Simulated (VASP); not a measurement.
# CrSBr: cell size against the level of theory

Aim: relax CrSBr with several functionals and dispersion schemes, and compare the cells. The levels: LDA, PBEsol, r2SCAN, r2SCAN + rVV10, r2SCAN + D4, optB88-vdW and optB86b-vdW. The start is a computed cell from the Materials Project.

Program: VASP 6.6.1. Level of theory: LDA, DFT+U (Cr d 4 eV), spin-polarised from a ferromagnetic start; plane waves and PAW (Cr_pv, S, Br), in the first sound run; inputs show where later runs differ. Results are calculated unless marked as measured.

### 1. Set-up

Symmetry: Pmmn, No. 59, orthorhombic system. The conventional cell has a = 3.540 Å, b = 4.755 Å, c = 8.394 Å, α = 90.00°, β = 90.00°, γ = 90.00°. Cr has 4 S at 2.39 to 2.42 Å and 2 Br at 2.51 Å nearest. S has 4 Cr at 2.39 to 2.42 Å nearest. Nearest to Br lie 2 Cr at 2.51 Å. Farther neighbours and most contacts between anions are not listed.

### 2. Magnetic order: ferromagnetic

The properties of a magnet depend on its order, so a few collinear patterns are compared first on the cell as listed, beginning with all moments parallel. LDA, the lowest rung, knows the local density alone. A Hubbard U penalises fractional filling of the localised shell, which semilocal functionals favour.

Input file INCAR:

```
SYSTEM = CrSBr
PREC = Accurate
ENCUT = 400
EDIFF = 1E-06
NELM = 100
ISMEAR = -1
SIGMA = 0.05
LREAL = .FALSE.
ALGO = Normal
GGA = CA
NBANDS = 38
ISPIN = 2
MAGMOM = 3 3 0 0 0 0
LDAU = .TRUE.
LDAUTYPE = 2
LDAUL = 2 -1 -1
LDAUU = 4 0 0
LDAUJ = 0 0 0
LDAUPRINT = 1
LASPH = .TRUE.
LMAXMIX = 4
LORBIT = 11
LWAVE = .FALSE.
LCHARG = .FALSE.
KPAR = 8
ISIF = 2
```

Input file POSCAR:

```
CrSBr
1.0
    3.5404561400      0.0000000000      0.0000000000
    0.0000000000      4.7554718500      0.0000000000
    0.0000000000      0.0000000000      8.3940423500
Cr S Br
2 2 2
Direct
    0.5000000000      0.0000000000      0.8787434000
    0.0000000000      0.5000000000      0.1212566000
    0.5000000000      0.5000000000      0.9295014300
    0.0000000000      0.0000000000      0.0704985700
    0.0000000000      0.0000000000      0.6659578600
    0.5000000000      0.5000000000      0.3340421400
```

Input file KPOINTS:

```
Automatic mesh
0
Gamma
6 5 3
0 0 0
```

The projector-augmented-wave data sets are Cr_pv, S and Br (PBE family, release 64).

On the command line:

```console
> mpirun -np 8 vasp_std
```

Log:

```text
[banner, memory and clock lines left out]
running    8 mpi-ranks, on    1 nodes
 distrk:  each k-point on    1 cores,    8 groups
 distr:  one band on    1 cores,    1 groups

 POSCAR found type information on POSCAR CrS Br
 POSCAR found :  3 types and       6 ions
|                                                                             |
|           W    W    AA    RRRRR   N    N  II  N    N   GGGG   !!!           |
|           W    W   A  A   R    R  NN   N  II  NN   N  G    G  !!!           |
|           W    W  A    A  R    R  N N  N  II  N N  N  G       !!!           |
|           W WW W  AAAAAA  RRRRR   N  N N  II  N  N N  G  GGG   !            |
|           WW  WW  A    A  R   R   N   NN  II  N   NN  G    G                |
|           W    W  A    A  R    R  N    N  II  N    N   GGGG   !!!           |
|                                                                             |
|     For optimal performance we recommend to set                             |
|       NCORE = 2 up to number-of-cores-per-socket                            |
|     NCORE specifies how many cores store one orbital (NPAR=cpu/NCORE).      |
|     This setting can greatly improve the performance of VASP for DFT.       |
|     The default, NCORE=1 might be grossly inefficient on modern             |
|     multi-core architectures or massively parallel machines. Do your        |
|     Unfortunately you need to use the default for GW and RPA                |
|     calculations (for HF NCORE is supported but not extensively tested      |
|     yet).                                                                   |
|                                                                             |

|                                                                             |
|               ----> ADVICE to this user running VASP <----                  |
|                                                                             |
|     You enforced a specific xc type in the INCAR file but a different       |
|     [... a line on the potential file left out ...]
|     I HOPE YOU KNOW WHAT YOU ARE DOING!                                     |
|                                                                             |

 LDA part: xc-table for (Slater(with rela. corr.)+CA(PZ))
 , standard interpolation
 POSCAR, INCAR and KPOINTS ok, starting setup
 FFT: planning ... GRIDC
 FFT: planning ... GRID_SOFT
 FFT: planning ... GRID
 WAVECAR not read
 entering main loop
       N       E                     dE             d eps       ncg     rms          rms(c)
DAV:   1     0.408814698506E+03    0.40881E+03   -0.21869E+04  4040   0.101E+03
DAV:   2    -0.533435271425E+00   -0.40935E+03   -0.38947E+03  4106   0.295E+02
DAV:   3    -0.341933685106E+02   -0.33660E+02   -0.33218E+02  4336   0.879E+01
DAV:   4    -0.349357522743E+02   -0.74238E+00   -0.74115E+00  4288   0.136E+01
DAV:   5    -0.349570405636E+02   -0.21288E-01   -0.21286E-01  5344   0.209E+00    0.195E+01
DAV:   6    -0.345212696425E+02    0.43577E+00   -0.35977E+01  4238   0.459E+01    0.191E+01
DAV:   7    -0.334590023590E+02    0.10623E+01   -0.96047E+00  4134   0.303E+01    0.743E+00
DAV:   8    -0.335673197251E+02   -0.10832E+00   -0.82358E-01  4188   0.363E+00    0.390E+00
DAV:   9    -0.335639609309E+02    0.33588E-02   -0.12197E-01  4556   0.341E+00    0.991E-01
DAV:  10    -0.335697076799E+02   -0.57467E-02   -0.39295E-02  4226   0.101E+00    0.343E-01
DAV:  11    -0.335705179613E+02   -0.81028E-03   -0.16482E-03  4788   0.250E-01    0.157E-01
DAV:  12    -0.335706223211E+02   -0.10436E-03   -0.37515E-04  4478   0.102E-01    0.826E-02
DAV:  13    -0.335706408992E+02   -0.18578E-04   -0.91465E-05  4574   0.768E-02    0.366E-02
DAV:  14    -0.335706519476E+02   -0.11048E-04   -0.17248E-05  4428   0.203E-02    0.181E-02
DAV:  15    -0.335706532103E+02   -0.12627E-05   -0.38422E-06  3984   0.988E-03    0.866E-03
DAV:  16    -0.335706535392E+02   -0.32890E-06   -0.75752E-07  2490   0.512E-03
   1 F= -.33570654E+02 E0= -.33570642E+02  d E =-.234016E-04  mag=     6.0000
```

Elapsed: 13 s, on 8 MPI ranks of Intel Xeon 6975P-C (Granite Rapids), shared host; peak memory 2.3 GiB.

The logs omit lines about the potential files and the build; timing stands in the text.

Parts of OUTCAR (step 2):

```text
ion  position               nearest neighbor table
   1  0.500  0.000  0.879-   4 2.39   4 2.39   3 2.42   3 2.42   5 2.51   5 2.51
   2  0.000  0.500  0.121-   3 2.39   3 2.39   4 2.42   4 2.42   6 2.51   6 2.51
   3  0.500  0.500  0.930-   2 2.39   2 2.39   1 2.42   1 2.42
   4  0.000  0.000  0.070-   1 2.39   1 2.39   2 2.42   2 2.42
   5  0.000  0.000  0.666-   1 2.51   1 2.51
   6  0.500  0.500  0.334-   2 2.51   2 2.51

  LATTYP: Found a simple orthorhombic cell.
 ALAT       =     3.5404561400
 B/A-ratio  =     1.3431805570
 C/A-ratio  =     2.3708929070

 Subroutine GETGRP returns: Found  8 space group operations
 (whereof  4 operations were pure point group operations)

The static configuration has the point symmetry C_2v.
 The point group associated with its full space group is D_2h.

 Found     24 irreducible k-points:

   k-points           NKPTS =     24   k-points in BZ     NKDIM =     24   number of bands    NBANDS=     38

   dimension x,y,z NGX =    24 NGY =   32 NGZ =   56
   dimension x,y,z NGXF=    48 NGYF=   64 NGZF=  112

   ENCUT  =  400.0 eV  29.40 Ry    5.42 a.u.   5.77  7.75 13.69*2*pi/ulx,y,z

   NELECT =      50.0000    total number of electrons

 k-points in reciprocal lattice and weights: Automatic mesh
   0.00000000  0.00000000  0.00000000       0.011
   0.16666667  0.00000000  0.00000000       0.022
   0.33333333  0.00000000  0.00000000       0.022
   0.50000000  0.00000000  0.00000000       0.011
   0.00000000  0.20000000  0.00000000       0.022
   0.16666667  0.20000000  0.00000000       0.044
   0.33333333  0.20000000  0.00000000       0.044
   0.50000000  0.20000000  0.00000000       0.022
   0.00000000  0.40000000  0.00000000       0.022
[...]
0.33333333  0.40000000  0.33333333       0.089
   0.50000000  0.40000000  0.33333333       0.044

atom =   1  type =  1  l = 2

 onsite density matrix

spin component  1

  0.9185  0.0000  0.0000  0.0000  0.0000
  0.0000  0.9144  0.0000  0.0000  0.0000
  0.0000  0.0000  0.7817  0.0000 -0.2327
  0.0000  0.0000  0.0000  0.4280  0.0000
  0.0000  0.0000 -0.2327  0.0000  0.5243

spin component  2

  0.0375  0.0000  0.0000  0.0000  0.0000
  0.0000  0.0384  0.0000  0.0000  0.0000
  0.0000  0.0000  0.0708  0.0000  0.0633
  0.0000  0.0000  0.0000  0.1960  0.0000
  0.0000  0.0000  0.0633  0.0000  0.1530

 occupancies and eigenvectors

  o =  0.0364  v =  0.0000  0.0000  0.0000  0.0000  0.0000  0.0000  0.0000 -0.8787  0.0000  0.4773      0.0000  0.0000  0.0000  0.0000  0.0000  0.0000  0.0000  0.0000  0.0000  0.0000
  o =  0.0375  v =  0.0000  0.0000  0.0000  0.0000  0.0000  1.0000  0.0000  0.0000  0.0000  0.0000      0.0000  0.0000  0.0000  0.0000  0.0000  0.0000  0.0000  0.0000  0.0000  0.0000
  o =  0.0384  v =  0.0000  0.0000  0.0000  0.0000  0.0000  0.0000  1.0000  0.0000  0.0000  0.0000      0.0000  0.0000  0.0000  0.0000  0.0000  0.0000  0.0000  0.0000  0.0000  0.0000
  o =  0.1874  v =  0.0000  0.0000  0.0000  0.0000  0.0000  0.0000  0.0000 -0.4773  0.0000 -0.8787      0.0000  0.0000  0.0000  0.0000  0.0000  0.0000  0.0000  0.0000  0.0000  0.0000
  o =  0.1960  v =  0.0000  0.0000  0.0000  0.0000  0.0000  0.0000  0.0000  0.0000 -1.0000  0.0000      0.0000  0.0000  0.0000  0.0000  0.0000  0.0000  0.0000  0.0000  0.0000  0.0000
  o =  0.3871  v =  0.0000  0.0000 -0.5079  0.0000 -0.8614  0.0000  0.0000  0.0000  0.0000  0.0000      0.0000  0.0000  0.0000  0.0000  0.0000  0.0000  0.0000  0.0000  0.0000  0.0000
  o =  0.4280  v =  0.0000  0.0000  0.0000  1.0000  0.0000  0.0000  0.0000  0.0000  0.0000  0.0000      0.0000  0.0000  0.0000  0.0000  0.0000  0.0000  0.0000  0.0000  0.0000  0.0000
  o =  0.9144  v =  0.0000  1.0000  0.0000  0.0000  0.0000  0.0000  0.0000  0.0000  0.0000  0.0000      0.0000  0.0000  0.0000  0.0000  0.0000  0.0000  0.0000  0.0000  0.0000  0.0000
  o =  0.9185  v =  1.0000  0.0000  0.0000  0.0000  0.0000  0.0000  0.0000  0.0000  0.0000  0.0000      0.0000  0.0000  0.0000  0.0000  0.0000  0.0000  0.0000  0.0000  0.0000  0.0000
  o =  0.9189  v =  0.0000  0.0000 -0.8614  0.0000  0.5079  0.0000  0.0000  0.0000  0.0000  0.0000      0.0000  0.0000  0.0000  0.0000  0.0000  0.0000  0.0000  0.0000  0.0000  0.0000

atom =   2  type =  1  l = 2

 onsite density matrix

spin component  1

spin component  2

 occupancies and eigenvectors

 average (electrostatic) potential at core
       1 -73.3729       2 -73.3729       3 -88.3664       4 -88.3664       5 -62.3932
       6 -62.3932

 E-fermi :   2.6140

 spin component 1
 k-point     1 :       0.0000    0.0000    0.0000
  band No.  band energies     occupation
    ...
     24       0.8443      1.00000
     25       1.5729      1.00000
     26       1.7093      1.00000
     27       2.0529      0.99999
     28       2.2654      0.99906
     29       3.1454      0.00002
     30       3.1683      0.00002
     31       4.4515      0.00000
     32       4.6005      0.00000
     33       7.2356      0.00000
    ...

 k-point     2 :       0.1667    0.0000    0.0000
  band No.  band energies     occupation
    ...
     24       0.7446      1.00000
     25       1.4881      1.00000
     26       1.5614      1.00000
     27       1.6426      1.00000
     28       2.2025      0.99973
     29       3.1690      0.00002
     30       3.2058      0.00001
     31       4.0224      0.00000
     32       4.1394      0.00000
     33       7.8754      0.00000
    ...

 k-point     3 :       0.3333    0.0000    0.0000
  band No.  band energies     occupation
    ...
     24       0.6709      1.00000
     25       1.0334      1.00000
     26       1.0762      1.00000
     27       1.4478      1.00000
     28       1.9615      1.00000
     29       3.0705      0.00011
     30       3.1279      0.00003
     31       4.0443      0.00000
     32       4.2687      0.00000
     33       7.8229      0.00000
    ...

 k-point     4 :       0.5000    0.0000    0.0000
  band No.  band energies     occupation
    ...
     24       0.4863      1.00000
     25       0.8592      1.00000
     26       0.8592      1.00000
     27       1.5212      1.00000
     28       1.5212      1.00000
     29       3.0480      0.00017
     30       3.0480      0.00017
     31       4.3903      0.00000
     32       4.3903      0.00000
     33       7.6847      0.00000
    ...

 k-point     5 :       0.0000    0.2000    0.0000
  band No.  band energies     occupation
    ...
     24       0.8066      1.00000
     25       1.3471      1.00000
     26       1.4156      1.00000
     27       1.7391      1.00000
     28       1.9907      1.00000
     29       3.6527      0.00000
     30       4.3775      0.00000
     31       4.5004      0.00000
     32       4.6473      0.00000
     33       7.7690      0.00000
    ...

 k-point     6 :       0.1667    0.2000    0.0000
  band No.  band energies     occupation
    ...
     24       0.7862      1.00000
     25       1.2721      1.00000
     26       1.2832      1.00000
     27       1.6861      1.00000
     28       1.8063      1.00000
     29       3.6331      0.00000
     30       4.0827      0.00000
     31       4.1636      0.00000
     32       4.4896      0.00000
     33       7.8761      0.00000
    ...

  Total       -2.0719999     -1.6462560     -1.7275367      0.0000000      0.0000000      0.0000000
  in kB      -23.4896375    -18.6631081    -19.5845630      0.0000000      0.0000000      0.0000000
  external PRESSURE =     -20.5791029 kB  Pullay stress =       0.0000000 kB

  energy-cutoff  :      400.00
  volume of cell :      141.33
      direct lattice vectors                 reciprocal lattice vectors
     3.540456140  0.000000000  0.000000000     0.282449481  0.000000000  0.000000000
     0.000000000  4.755471850  0.000000000     0.000000000  0.210284075  0.000000000
     0.000000000  0.000000000  8.394042350     0.000000000  0.000000000  0.119132113

 POSITION                                       TOTAL-FORCE (eV/Angst)
 -----------------------------------------------------------------------------------
      1.77023      0.00000      7.37621         0.000000      0.000000     -0.121443
      0.00000      2.37774      1.01783         0.000000      0.000000      0.121443
      1.77023      2.37774      7.80227         0.000000      0.000000     -0.005929
      0.00000      0.00000      0.59177         0.000000      0.000000      0.005929
      0.00000      0.00000      5.59008         0.000000      0.000000      0.160319
      1.77023      2.37774      2.80396         0.000000      0.000000     -0.160319
 -----------------------------------------------------------------------------------
    total drift:                                0.000000      0.000000      0.000000

  FREE ENERGIE OF THE ION-ELECTRON SYSTEM (eV)
  ---------------------------------------------------
  free  energy   TOTEN  =       -33.5706535392 eV

  energy  without entropy=      -33.5706301377  energy(sigma->0) =      -33.57064184

 total charge
# of ion       s       p       d       tot
------------------------------------------
    1        0.266   6.281   4.037  10.583
    2        0.266   6.281   4.037  10.583
    3        1.321   2.398   0.000   3.718
    4        1.321   2.398   0.000   3.718
    5        1.606   3.212   0.020   4.837
    6        1.606   3.212   0.020   4.837
--------------------------------------------------
tot          6.384  23.781   8.112  38.277

 magnetization (x)
# of ion       s       p       d       tot
------------------------------------------
    1        0.029   0.029   3.063   3.120
    2        0.029   0.029   3.063   3.120
    3       -0.011  -0.163   0.000  -0.174
    4       -0.011  -0.163   0.000  -0.174
    5       -0.000  -0.048   0.004  -0.044
    6       -0.000  -0.048   0.004  -0.044
--------------------------------------------------
tot          0.034  -0.364   6.134   5.804

[... 6 further parts left out ...]
```

The gap is read on the k-mesh alone, so it is an upper bound where the band edges lie off the mesh. The PAW data sets were made with PBE, though LDA sets exist; this is a small mismatch. At this level the cell is under a tension of 2.1 GPa, so at these settings it is away from equilibrium.

A gap read on the k-mesh alone can miss the band edges.

This step gave:

| Item | Value |
| --- | --- |
| SCF cycles | 16 |
| electrons | 50 |
| bands | 38 |
| irreducible k-points | 24 |
| symmetry operations | 8 |
| free energy (TOTEN) | -33.57 eV |
| Fermi energy | 2.614 eV |
| pressure | -2.058 GPa |
| moment of the cell, from the last line of the log | 6 μB |
| metallic | no |
| valence top at k | 0, 0, 0 |
| conduction bottom at k | 0.5, 0, 0 |
| least direct gap at k | 0, 0, 0 |
| gap on the k-mesh | 0.7826 eV |
| least direct gap on the k-mesh | 0.8800 eV |

Spin moment in the PAW sphere by atom:

```tsv
atom	spin moment in the PAW sphere (μB)
Cr1	3.12
Cr2	3.12
S3	-0.17
S4	-0.17
Br5	-0.04
Br6	-0.04
```

Force by atom:

```tsv
atom	x (eV/Å)	y (eV/Å)	z (eV/Å)	size
Cr1	0.000	0.000	-0.121	0.121
Cr2	0.000	0.000	0.121	0.121
S3	0.000	0.000	-0.006	0.006
S4	0.000	0.000	0.006	0.006
Br5	0.000	0.000	0.160	0.160
Br6	0.000	0.000	-0.160	0.160
```

The run ends ferromagnetic with a largest moment of 3.12 μB, and the mesh shows a gap of 0.78 eV.

[end of part 1 of 9]

[Lines on the potential files, build, host, timing and source positions are cut from VASP's logs without a mark.]

[Logs are printed without paths, hosts, clocks, repeated set-up lines and the standing remarks that a program may print on its own settings, such as how far it seeks lower states.]

[Hosts, paths, dates, database ids (printed as entryN), source tags and the programs' standing remarks are cut or masked in the printed files.]

[A measured line is paired with the nearest computed mode of its activity, which favours agreement.]

[In band tables of VASP the shares of atoms and orbitals are scaled to a sum of 1 inside the atoms' spheres.]
